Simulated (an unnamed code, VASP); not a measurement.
## Cross-check of Al36N37 (start site: N_i (6-fold void)) between VASP and the unnamed code

One calculation is typed for both programs; each brings its own data sets. How far apart do they land? Of the first pair: The structure shown is the start of the unnamed-code relaxation below; VASP solves that cell, so the two are compared at the walk's first step.

Calculated with the unnamed code; plane waves, with VASP 6.6.1 beside it; r2SCAN.

## 1. The structure

The cell holds 73 atoms: 36 Al and 37 N. Cell: a = 9.320 Å, b = 9.320 Å, c = 9.956 Å, α = 90.0°, β = 90.0°, γ = 120.0°. It derives from AlN (AlN (P6_3mc)). Nearest the centre at fractional (0.768, 0.717, 0.095): N73 at 0.05 Å, N66 at 1.79 Å, Al32 at 1.81 Å, N70 at 1.83 Å, Al33 at 1.84 Å, Al36 at 1.84 Å, N71 at 1.86 Å, Al21 at 2.74 Å. The cell carries charge −3.

Coordinates:

```
Al N
1.0
     9.31957    0.00000    0.00000
    -4.65978    8.07098    0.00000
     0.00000    0.00000    9.95648
Al N
36 37
Cartesian
  1.5250 0.9380 2.4850
  -0.0072 1.7555 4.9427
  1.5837 0.9276 7.4384
  -0.0195 1.7498 9.9381
  -0.0303 3.6219 2.5043
  -1.5061 4.4673 4.9756
  -0.0200 3.5480 7.4872
  -1.5585 4.4433 9.9238
  -1.5733 6.2367 2.4641
  -3.1165 7.1979 4.9314
  -1.5499 6.2542 7.5075
  -3.1554 7.1839 9.9564
  4.6822 0.9204 2.5231
  3.1099 1.7437 4.9770
  4.6459 0.9284 7.4996
  3.0825 1.8333 0.0145
  3.1169 3.6325 2.5034
  1.5063 4.4680 4.9681
  3.0842 3.5516 7.4362
  1.5475 4.5290 9.9317
  1.6031 6.2746 2.4886
  0.0349 7.1670 4.9392
  1.5532 6.3177 7.4338
  0.0333 7.1534 0.0270
  7.7927 0.9336 2.5062
  6.2152 1.8085 5.0219
  7.8066 0.8708 7.4777
  6.2313 1.8257 9.9188
  6.1783 3.5931 2.4497
  4.6767 4.5299 4.9643
  6.2420 3.5977 7.4240
  4.6119 4.4757 9.9405
  4.6310 6.2811 2.5259
  3.0770 7.2118 4.9890
  4.6492 6.3240 7.4487
  3.1343 7.2157 9.9504
  1.5645 0.9455 4.3857
  -0.0471 1.8031 1.9096
  1.5549 0.9132 9.3159
  0.0498 1.7943 6.8781
  -0.0416 3.6148 4.3855
  -1.5728 4.4671 1.9385
  0.0078 3.5646 9.4070
  -1.5410 4.4953 6.8268
  -1.5604 6.2889 4.4330
  -3.1347 7.1558 1.8587
  -1.5680 6.2360 9.3393
  -3.1025 7.1281 6.8550
  4.6639 0.8483 4.3962
  3.1305 1.8369 1.8891
  4.6199 0.8757 9.3415
  3.1356 1.7882 6.8336
  3.0732 3.5932 4.3481
  1.5634 4.5327 1.8992
  3.0745 3.6144 9.3901
  1.5962 4.5093 6.8769
  1.5595 6.2667 4.4333
  -0.0497 7.1793 1.8976
  1.5034 6.2742 9.3658
  0.0155 7.2129 6.8464
  7.7715 0.8806 4.3378
  6.1789 1.7857 1.9314
  7.7615 0.8651 9.4015
  6.1635 1.7993 6.8773
  6.1858 3.5483 4.4007
  4.6371 4.5274 1.9052
  6.2296 3.6049 9.3194
  4.6994 4.4899 6.8440
  4.6381 6.3189 4.4024
  3.1408 7.2101 1.8895
  4.6845 6.2588 9.3238
  3.0999 7.1843 6.9225
  3.7880 5.8086 0.9825
```

## 2. The unnamed code: relaxation, r2SCAN

The unnamed code runs on its PAW soft_1 files.

The two programs are compared at the cell with which this relaxation starts, whose forces are those of its first step.

Contents of input.yaml:

```yaml
crystal:
  lattice:
    - [3.10652185, 3.0e-08, 0.0]
    - [-1.55326095, 2.69032682, 0.0]
    - [0.0, 0.0, 4.97823886]
  atoms:
    - { symbol: Al, position: [0.66666667, 0.33333333, 0.49920333] }
    - { symbol: Al, position: [0.33333333, 0.66666667, 0.99920333] }
    - { symbol: "N", position: [0.66666667, 0.33333333, 0.88079667] }
    - { symbol: "N", position: [0.33333333, 0.66666667, 0.38079667] }
  supercell: [3, 3, 2]
  defects:
    - { interstitial: { symbol: "N", position: [0.768304, 0.717485, 0.095] } }
total_charge: -3
basis:
  ecutwfc: 500
  xc_grid: 2
hamiltonian:
  xc: r2scan
  pseudopotentials: { kind: paw, paw: { folder: soft_1 } }
kpoints:
  mp_grid: { grid: [1, 1, 1], shift: [0.25, 0.25, 0.25] }
magnetization:
  spin_polarized: true
  initial_magnetization: 2
  spin_locking: { lock_magnetization: hard }
scf:
  occupations: { method: fixed }
  max_iter: 80
output:
  forces: true
  charged_corrections: { epsilon: [4.49, 4.49, 4.72], static_epsilon: [8.15, 8.15, 9.65] }
relax:
  f_tol: 0.02
  max_steps: 80
  random_displacement: { amplitude: 0.05, seed: 4078 }
checkpoint:
  write: "../qm3_M2.relax.run"
  compress: false
  write_wavefunctions: true
  write_every: 100000
```

The run is started by

```bash
dft run input.yaml --threads 4 --pin off --max-ram 15073MiB --backend cpu --events-out ev --progress --plain --runs-dir out
```

Numbers of over 12 decimals in the logs are rounded to 6 here.

Log:

```text
Warning: This run holds its total moment fixed (magnetization.spin_locking.lock_magnetization: hard) and mixes its density by anderson or broyden (scf.mixing.algorithm, typed or taken by auto). Slabs with a fixed moment have converged under broyden above another state at the same moment, at the default mixing steps and at smaller ones, and under scf.lower_state_search: standard, light or off a state that such a mixer [...]
Engine: dft, aarch64-unknown-linux-gnu
Pseudopotentials: kind: paw
Pseudopotential: Al, paw, valence charge 3, recommended cutoff 500 eV (meta_gga), soft_1/Al.paw
Pseudopotential: N, paw, valence charge 5, recommended cutoff 500 eV (meta_gga), soft_1/N.paw
Functional definition: r2SCAN
  parameter k0 = 0.174
  parameter k1 = 0.065
  parameter a1 = 4.9479
  exchange = r2scan_x(k0 = k0, k1 = k1, a1 = a1)
  correlation = r2scan_c
Crystal: 73 atoms, lattice volume = 748.907 Å³
Basis set: ecut = 500 eV, 18913 PW (Γ), exchange–correlation on 144×144×150 points (8 copies of the dense FFT grid, shifted against one another)
Bands: 222, of which v1, the nominal top of the filled ones, is band 148 counted from 1 (147 counted from 0)
Symmetry: 1 space group operations
k-points: 1
Non-local potential: Al, projectors of the file, l = 0: 2, l = 1: 2, l = 2: 1
Non-local potential: N, projectors of the file, l = 0: 2, l = 1: 2, l = 2: 1
PAW form: soft (Blöchl's): semilocal exchange-correlation on the pseudo side does not see the compensation charge
PAW frozen core: Al, regenerated for the run's functional (the file was generated under x = pbe(κ = 0.804, μ = 0.219515), c = pbe(β = 0.066725))
PAW frozen core: N, regenerated for the run's functional (the file was generated under x = pbe(κ = 0.804, μ = 0.219515), c = pbe(β = 0.066725))
PAW one-centre angular grid: Al, 302 points (default); XC on 160 Gauss nodes
PAW one-centre angular grid: N, 302 points (default); XC on 160 Gauss nodes
Initial density: superposition of atomic densities (chi_scale 0.1, normalization cell, long waves kept (reshape's long-wave potential 0.19 eV rms))
Starting moments: Σ|m| = 2 μB on 73 of 73 sites
Initial wavefunctions: pseudopotential atomic-orbital guess
Functional: x = r2scan, c = r2scan; τ floored in thin density (d = 2e-4 eV/Å³)
SCF iter   1: F=—  HF=-33792.823446 eV  |F-HF|=—  |Δ(HF+E_count)|=         —  Δρ=6.40e-2 (↑6.40e-2 ↓6.30e-2)  dr2=1.49e2  dr2_τ=4.76e0  dr2_m=3.29e-1  M=2.000 μB ∫|m|=2.001 μB  β_m=1.20  ethr=3.10e-3  ⟨swp⟩=4.0  Hψ=1394  notcnv=0  defer=138
preconditioner: auto → Resta (q_TF=auto, 2.337 Å⁻¹)  ε∞=3.4  [insulator: Δε(μ)=0.229 eV  Ē_g=15.181 eV  n_scr=162 (ndim 8)  ℏωp=23.3 eV  f_vac=0.000  ε∞_Penn≈3.4]
spin=Collinear: Resta preconditioning applied to the charge; magnetization (m = ρ↑ − ρ↓) channel mixes plain (no charge-response kernel on spin).
SCF iter   2: F=—  HF=-33765.695354 eV  |F-HF|=—  |Δ(HF+E_count)|=    2.71e1  Δρ=3.33e-2 (↑3.33e-2 ↓3.32e-2)  dr2=4.01e1  dr2_τ=3.43e-1  dr2_m=1.35e-2  M=2.000 μB ∫|m|=2.105 μB  β_m=1.20  ethr=3.10e-3  ⟨swp⟩=3.0  Hψ=773  notcnv=0  defer=143  κ⁻¹=1.0e0(r=1)
SCF iter   3: F=—  HF=-33762.732321 eV  |F-HF|=—  |Δ(HF+E_count)|=    2.96e0  Δρ=1.77e-2 (↑1.77e-2 ↓1.77e-2)  dr2=6.34e0  dr2_τ=5.97e-2  dr2_m=3.86e-2  M=2.000 μB ∫|m|=2.234 μB  β_m=1.20  ethr=3.10e-3  ⟨swp⟩=2.5  Hψ=700  notcnv=0  defer=139  κ⁻¹=6.5e-2(r=2)
SCF iter   4: F=—  HF=-33763.366937 eV  |F-HF|=—  |Δ(HF+E_count)|=   6.35e-1  Δρ=1.22e-2 (↑1.22e-2 ↓1.22e-2)  dr2=2.74e0  dr2_τ=3.83e-2  dr2_m=7.48e-3  M=2.000 μB ∫|m|=2.320 μB  β_m=1.20  ethr=2.14e-3  ⟨swp⟩=2.5  Hψ=512  notcnv=0  defer=140  κ⁻¹=2.5e-2(r=3)
SCF iter   5: F=—  HF=-33763.312531 eV  |F-HF|=—  |Δ(HF+E_count)|=   5.44e-2  Δρ=7.25e-3 (↑6.95e-3 ↓7.25e-3)  dr2=8.89e-1  dr2_τ=1.50e-1  dr2_m=2.07e-3  M=2.000 μB ∫|m|=2.333 μB  β_m=1.20  ethr=9.26e-4  ⟨swp⟩=2.0  Hψ=395  notcnv=0  defer=141  κ⁻¹=6.7e-3(r=4)
SCF iter   6: F=—  HF=-33763.554961 eV  |F-HF|=—  |Δ(HF+E_count)|=   2.42e-1  Δρ=2.19e-3 (↑2.19e-3 ↓2.09e-3)  dr2=1.01e-1  dr2_τ=1.18e-3  dr2_m=6.70e-3  M=2.000 μB ∫|m|=2.294 μB  β_m=1.20  ethr=3.00e-4  ⟨swp⟩=3.0  Hψ=580  notcnv=0  defer=143  κ⁻¹=2.3e-3(r=5)
SCF iter   7: F=—  HF=-33763.594665 eV  |F-HF|=—  |Δ(HF+E_count)|=   3.97e-2  Δρ=1.93e-3 (↑1.93e-3 ↓1.33e-3)  dr2=1.43e-1  dr2_τ=4.21e-4  dr2_m=3.18e-3  M=2.000 μB ∫|m|=2.280 μB  β_m=1.20  ethr=3.42e-5  ⟨swp⟩=3.0  Hψ=598  notcnv=0  defer=144  κ⁻¹=2.5e-4(r=6)
[...]
k-point 0 ↓: bands = [... 144 lower, 7.0381, 8.5610, 8.7101, 10.6381, 12.8965, 12.9435, 12.9806, 13.1546, ... 70 higher]
--- Relaxed structure (14 steps of the walk, 10 accepted, 0 SCFs on fresh bases) ---
  F+E_penalty+E_count = -33772.84541349 eV   max|allowed force component| = 6.566e-3 eV/Å
  atoms:
    - { symbol: Al, position: [0.216970, 0.107064, 0.245817] }
    - { symbol: Al, position: [0.115642, 0.224745, 0.501287] }
    - { symbol: N, position: [0.221168, 0.109940, 0.435320] }
    - { symbol: N, position: [0.113984, 0.226104, 0.191522] }
    - { symbol: Al, position: [0.223446, 0.109907, 0.747935] }
    - { symbol: Al, position: [0.114977, 0.228217, 0.999553] }
    - { symbol: N, position: [0.222004, 0.111313, 0.939063] }
    - { symbol: N, position: [0.119485, 0.221353, 0.687278] }
    - { symbol: Al, position: [0.225226, 0.446618, 0.250865] }
    - { symbol: Al, position: [0.115368, 0.558889, 0.501189] }
    - { symbol: N, position: [0.222930, 0.445741, 0.441162] }
    - { symbol: N, position: [0.113961, 0.555379, 0.191407] }
    - { symbol: Al, position: [0.212195, 0.440168, 0.759279] }
    - { symbol: Al, position: [0.114811, 0.554799, 0.999502] }
    - { symbol: N, position: [0.239262, 0.454124, 0.949991] }
    - { symbol: N, position: [0.119053, 0.565824, 0.687112] }
    - { symbol: Al, position: [0.216955, 0.777750, 0.245750] }
    - { symbol: Al, position: [0.106955, 0.887324, 0.493812] }
    - { symbol: N, position: [0.221345, 0.779580, 0.435284] }
    - { symbol: N, position: [0.100776, 0.884062, 0.185635] }
    - { symbol: Al, position: [0.223379, 0.781450, 0.747983] }
    - { symbol: Al, position: [0.109044, 0.888588, 0.995170] }
    - { symbol: N, position: [0.221923, 0.779242, 0.939106] }
    - { symbol: N, position: [0.113647, 0.890593, 0.683407] }
    - { symbol: Al, position: [0.556837, 0.112507, 0.246779] }
    - { symbol: Al, position: [0.442487, 0.219734, 0.498054] }
    - { symbol: N, position: [0.556391, 0.112490, 0.436697] }
    - { symbol: N, position: [0.440737, 0.219282, 0.188944] }
    - { symbol: Al, position: [0.554575, 0.111179, 0.750364] }
    - { symbol: Al, position: [0.443297, 0.221176, 0.997346] }
    - { symbol: N, position: [0.556553, 0.112582, 0.941330] }
    - { symbol: N, position: [0.443405, 0.218497, 0.686409] }
    - { symbol: Al, position: [0.556650, 0.442466, 0.252749] }
    - { symbol: Al, position: [0.444120, 0.556094, 0.501884] }
    - { symbol: N, position: [0.552688, 0.441923, 0.443880] }
    - { symbol: N, position: [0.443675, 0.555789, 0.202227] }
    - { symbol: Al, position: [0.556773, 0.442991, 0.744675] }
    - { symbol: Al, position: [0.478612, 0.573542, 1.005209] }
    - { symbol: N, position: [0.551412, 0.429925, 0.929039] }
    - { symbol: N, position: [0.443016, 0.555193, 0.690705] }
    - { symbol: Al, position: [0.556487, 0.782476, 0.253118] }
    - { symbol: Al, position: [0.442570, 0.890946, 0.498244] }
    - { symbol: N, position: [0.552620, 0.779326, 0.444249] }
    - { symbol: N, position: [0.440636, 0.889060, 0.188877] }
    - { symbol: Al, position: [0.556829, 0.781766, 0.744716] }
    - { symbol: Al, position: [0.443217, 0.890227, 0.997351] }
    - { symbol: N, position: [0.551468, 0.790117, 0.929073] }
    - { symbol: N, position: [0.443396, 0.892236, 0.686639] }
[...]
- { symbol: Al, position: [0.895790, 0.438879, 0.257553] }
    - { symbol: Al, position: [0.779785, 0.554499, 0.495651] }
[...]
- { symbol: N, position: [0.778838, 0.532365, 0.212739] }
    - { symbol: Al, position: [0.898702, 0.439830, 0.755421] }
    - { symbol: Al, position: [0.771601, 0.553825, 1.006741] }
    - { symbol: N, position: [0.889507, 0.448352, 0.946886] }
    - { symbol: N, position: [0.781206, 0.552549, 0.686368] }
    - { symbol: Al, position: [0.864082, 0.765982, 0.233715] }
    - { symbol: Al, position: [0.779887, 0.893421, 0.495460] }
    - { symbol: N, position: [0.885183, 0.776691, 0.436516] }
    - { symbol: N, position: [0.778937, 0.913956, 0.213971] }
    - { symbol: Al, position: [0.888603, 0.778154, 0.740654] }
    - { symbol: Al, position: [0.771930, 0.886008, 1.006329] }
    - { symbol: N, position: [0.901551, 0.784831, 0.923720] }
    - { symbol: N, position: [0.781510, 0.896165, 0.686416] }
    - { symbol: N, position: [0.699883, 0.684411, 0.077816] }
```

Wall time 6.8 min (4 threads of Arm Neoverse V1, shared host); peak memory 2.7 GiB.

## 3. VASP: single point, r2SCAN, start cell, pair 1

The same cell, functional and mesh now go to VASP, with its own data sets.

Lines of VASP's logs that name or quote its potential files are left out.

Contents of INCAR:

```
SYSTEM = Al36N37
PREC = Accurate
ENCUT = 580
EDIFF = 1E-06
NELM = 200
ISMEAR = 0
SIGMA = 0.01
LREAL = Auto
ALGO = Normal
METAGGA = R2SCAN
LASPH = .TRUE.
NELECT = 296
NBANDS = 200
ISPIN = 2
MAGMOM = 0 0 0 -0 0 0 0.02 -0 0 0 0 0 0 -0 0 0 -0 0 0 0 -0 -0 0 0 0 0 0.02 -0 0 0 0.01 0.01 -0 0 0 0 0.01 0 0 0.04 0 0 0.03 0.04 0.01 -0 0 0.01 0.01 -0 0 0 -0 0.08 0 0 -0 -0 0 0 -0 0 0.03 0.04 -0 0.02 0.03 -0 0 0.03 0.16 0 0.47
LORBIT = 11
LWAVE = .FALSE.
LCHARG = .FALSE.
ISIF = 2
ISYM = 0
NUPDOWN = 2
GGA_COMPAT = .FALSE.
LMIXTAU = .TRUE.
NCORE = 2
```

Contents of POSCAR:

```
Al36N37
1.0
    9.3195655359      0.0000000860      0.0000000000
   -4.6597828424      8.0709804634      0.0000000000
    0.0000000000      0.0000000000      9.9564777190
Al N
36 37
Direct
    0.2217414545      0.1162195826      0.2495830423
    0.1079814762      0.2175052955      0.4964271643
    0.2273969337      0.1149351042      0.7470949275
    0.1063062302      0.2168060001      0.9981559022
    0.2211265624      0.4487607172      0.2515252955
    0.1151472255      0.5535058610      0.4997349605
    0.2176474776      0.4395966509      0.7519939492
    0.1080390200      0.5505266691      0.9967157342
    0.2175546779      0.7727347389      0.2474870200
    0.1115040185      0.8918246083      0.4952954387
    0.2211471168      0.7749011424      0.7540362377
    0.1064664639      0.8900917334      0.9999955085
    0.5594246488      0.1140397943      0.2534117055
    0.4417266075      0.2160510696      0.4998768782
    0.5560248684      0.1150281501      0.7532339459
    0.4443248832      0.2271481105      0.0014540565
    0.5594805313      0.4500669985      0.2514343999
    0.4384167223      0.5535863930      0.4989790707
    0.5509574694      0.4400488849      0.7468676383
    0.4466185798      0.5611433434      0.9975124015
    0.5607245104      0.7774284649      0.2499494370
    0.4477448592      0.8879955780      0.4960813592
    0.5580385961      0.7827672215      0.7466250827
    0.4467259878      0.8863065639      0.0027086166
    0.8940098090      0.1156789968      0.2517127111
    0.7789311516      0.2240767328      0.5043885139
    0.8916017745      0.1078960515      0.7510412026
    0.7817270599      0.2262065856      0.9962206796
    0.8855287292      0.4451887773      0.2460450442
    0.7824454898      0.5612521246      0.4986043398
    0.8926489105      0.4457566140      0.7456461220
    0.7721385594      0.5545483543      0.9984000648
    0.8860301043      0.7782346832      0.2536920256
    0.7769353406      0.8935431037      0.5010792110
    0.8906442422      0.7835531200      0.7481258142
    0.7833300015      0.8940339981      0.9993898727
    0.2264447734      0.1171468553      0.4404913187
    0.1066536377      0.2234081719      0.1917936296
    0.2234170504      0.1131462262      0.9356580975
    0.1165028664      0.2223133854      0.6908126743
    0.2194696079      0.4478739600      0.4404685195
    0.1079695683      0.5534743903      0.1947001796
    0.2216696271      0.4416584822      0.9448142471
    0.1131365905      0.5569709914      0.6856674813
    0.2221722113      0.7791995049      0.4452339597
    0.1069494090      0.8866091330      0.1866829869
    0.2180706678      0.7726439197      0.9380109376
    0.1086899999      0.8831773318      0.6884963933
    0.5529956083      0.1050994927      0.4415370700
    0.4497047728      0.2275953919      0.1897321576
    0.5499720964      0.1084988319      0.9382292879
    0.4472318399      0.2215587028      0.6863479428
    0.5523515819      0.4451979495      0.4367088566
    0.4485585037      0.5616058646      0.1907527997
    0.5538069416      0.4478230332      0.9431118378
    0.4506285156      0.5587043584      0.6906923507
    0.5555554975      0.7764490300      0.4452636891
    0.4394271378      0.8895204238      0.1905919999
    0.5500121298      0.7773832413      0.9406723205
    0.4485078497      0.8936872037      0.6876300227
    0.8884417372      0.1091059417      0.4356753585
    0.7736290329      0.2212488237      0.1939825563
    0.8864164281      0.1071869679      0.9442547119
    0.7728167760      0.2229341208      0.6907402592
    0.8835620959      0.4396406286      0.4419981769
    0.7780416937      0.5609494353      0.1913546189
    0.8917720263      0.4466525399      0.9360117366
    0.7823978825      0.5563030357      0.6873893754
    0.8891279938      0.7829151554      0.4421649025
    0.7836777735      0.8933333398      0.1897748434
    0.8903821306      0.7754667418      0.9364533586
    0.7776924796      0.8901339764      0.6952728862
    0.7663015505      0.7196954522      0.0986807813
```

Contents of KPOINTS:

```
Points of the shifted mesh
1
Reciprocal
 0.2500000000  0.2500000000  0.2500000000 1
```

PAW data sets: Al and N (PBE family, release 64).

The run is started by

```bash
mpirun -np 8 vasp_std
```

Log:

```text
[banner, memory and clock lines left out]
running    8 mpi-ranks, on    1 nodes
[...]
|                                                                             |
|               ----> ADVICE to this user running VASP <----                  |
|                                                                             |
|     You enforced a specific xc type in the INCAR file but a different       |
|     [... a line on the potential file left out ...]
|     I HOPE YOU KNOW WHAT YOU ARE DOING!                                     |
|                                                                             |

 LDA part: xc-table for (None), standard interpolation
 POSCAR, INCAR and KPOINTS ok, starting setup
[...]
entering main loop
       N       E                     dE             d eps       ncg     rms          rms(c)
DAV:   1     0.124641207496E+04    0.12464E+04   -0.15273E+05   800   0.152E+03
DAV:   2    -0.670676571932E+03   -0.19171E+04   -0.18409E+04   992   0.306E+02
DAV:   3    -0.822018698438E+03   -0.15134E+03   -0.14923E+03   968   0.926E+01
DAV:   4    -0.824701965754E+03   -0.26833E+01   -0.26675E+01   952   0.126E+01
DAV:   5    -0.824769815197E+03   -0.67849E-01   -0.67753E-01   976   0.167E+00BRMIX: very serious problems
 the old and the new charge density differ
 old charge density:   293.00000 new  296.00000
    0.552E+01
DAV:   6    -0.684734986633E+03    0.14003E+03   -0.32715E+02   936   0.354E+01    0.245E+01
DAV:   7    -0.658177916176E+03    0.26557E+02   -0.19434E+01   904   0.116E+01    0.140E+01
DAV:   8    -0.683385742616E+03   -0.25208E+02   -0.93490E+00   856   0.916E+00    0.787E+00
DAV:   9    -0.651352863356E+03    0.32033E+02   -0.86151E+00   848   0.798E+00    0.253E+00
[...]
DAV:  56    -0.657740070521E+03    0.46588E-05   -0.55398E-06   888   0.658E-03    0.266E-02
DAV:  57    -0.657740065010E+03    0.55108E-05   -0.24622E-05   896   0.109E-02    0.664E-03
DAV:  58    -0.657740064691E+03    0.31877E-06   -0.19303E-06   584   0.382E-03
   1 F= -.65774006E+03 E0= -.65774006E+03  d E =-.804117E-15  mag=     2.0000
```

OUTCAR, selected parts (step 3):

```text
  FREE ENERGIE OF THE ION-ELECTRON SYSTEM (eV)
  ---------------------------------------------------
  free  energy   TOTEN  =      -657.7400646912 eV

  energy  without entropy=     -657.7400646912  energy(sigma->0) =     -657.74006469

 magnetization (x)
# of ion       s       p       d       tot
------------------------------------------
    1        0.002   0.001   0.000   0.004
    2        0.002   0.001   0.000   0.003
    3        0.001   0.004   0.000   0.006
    4       -0.000   0.002   0.000   0.002
    5        0.000  -0.000   0.000   0.000
    6        0.001   0.000   0.000   0.001
    7        0.001   0.013   0.000   0.015
    8        0.000   0.002   0.000   0.002
    9        0.003   0.001   0.000   0.004
   10        0.002   0.002   0.000   0.004
   11       -0.000   0.002   0.000   0.002
   12        0.001   0.003   0.000   0.004
   13        0.001   0.000   0.000   0.002
[...]
--------------------------------------------------
tot          0.184   0.887   0.000   1.071
```

The run ends at a pressure of 12.27 GPa, with forces up to 9.9 eV/Å.

(Part 1 of 2 ends here.)

[Lines on the potential files, build, host, timing and source positions are cut from VASP's logs without a mark.]

[Logs are printed without paths, hosts, clocks, repeated set-up lines and the standing remarks that a program may print on its own settings, such as how far it seeks lower states.]

[Hosts, paths, dates, database ids (printed as entryN), source tags and the programs' standing remarks are cut or masked in the printed files.]

[VASP runs that did not converge can be left out without a line of their own.]
